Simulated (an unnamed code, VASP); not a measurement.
**One calculation of Ga3C, two programs**

Contents of INCAR:

```
  PREC = Accurate
  ENCUT = 520
  EDIFF = 1E-7
  ISMEAR = 0
  SIGMA = 0.1
  LREAL = F
  LASPH = T
  NELM = 100
  ALGO = Fast
  ISIF = 2
  LWAVE = F
  LCHARG = T
  GGA = PE
  LELF = T
  LVHAR = T
  NBANDS = 30
```

KPOINTS

```
Automatic mesh
0
Gamma
  12 12 12
```

POSCAR

```
Ga3C
1.0
    0.0000000000      3.1531575458      3.1531575458
    3.1531575458      0.0000000000      3.1531575458
    3.1531575458      3.1531575458      0.0000000000
Ga C
3 1
Direct
    0.2500000000      0.2500000000      0.2500000000
    0.7500000000      0.7500000000      0.7500000000
    0.5000000000      0.5000000000      0.5000000000
    0.0000000000      0.0000000000      0.0000000000
```

Input for the unnamed code:

```yaml
crystal:
  lattice:
    - [0.0, 3.1531575458, 3.1531575458]
    - [3.1531575458, 0.0, 3.1531575458]
    - [3.1531575458, 3.1531575458, 0.0]
  atoms:
    - { symbol: Ga, position: [0.25, 0.25, 0.25] }
    - { symbol: Ga, position: [0.75, 0.75, 0.75] }
    - { symbol: Ga, position: [0.5, 0.5, 0.5] }
    - { symbol: C, position: [0.0, 0.0, 0.0] }
basis:
  ecutwfc: 420
kpoints:
  mp_grid: { grid: [12, 12, 12] }
hamiltonian:
  xc: pbe
scf:
  occupations: { method: gaussian, width: 0.1 }
output:
  forces: true
  stress: true
  eigenvalues: true
```

Alike in both runs: task single point; functional PBE; k mesh 12 × 12 × 12; occupations gaussian, width 0.1 eV; no spin polarisation.

|  | VASP | unnamed code |
| --- | --- | --- |
| version | VASP 6.6.1 | unnamed code |
| potentials or method | VASP PAW PBE potentials, release 64 (Ga_d, C) | scalar-relativistic, plane waves, PAW |
| plane-wave cutoff (eV) | 520 | 420 |
| valence electrons in the cell | 43 | 43 |

The unnamed code gave:

```
gap on the k mesh at the Fermi level (eV) : none
pressure (GPa)                            : -0.3
```

Problem. Which values does VASP return?

Solution. gap on the k mesh at the Fermi level (eV): none; pressure (GPa): -0.1.

A gap of «none» marks a metal or a gap that the smearing closes. With one functional, cell and mesh, what is left measures potentials, basis and numerics.
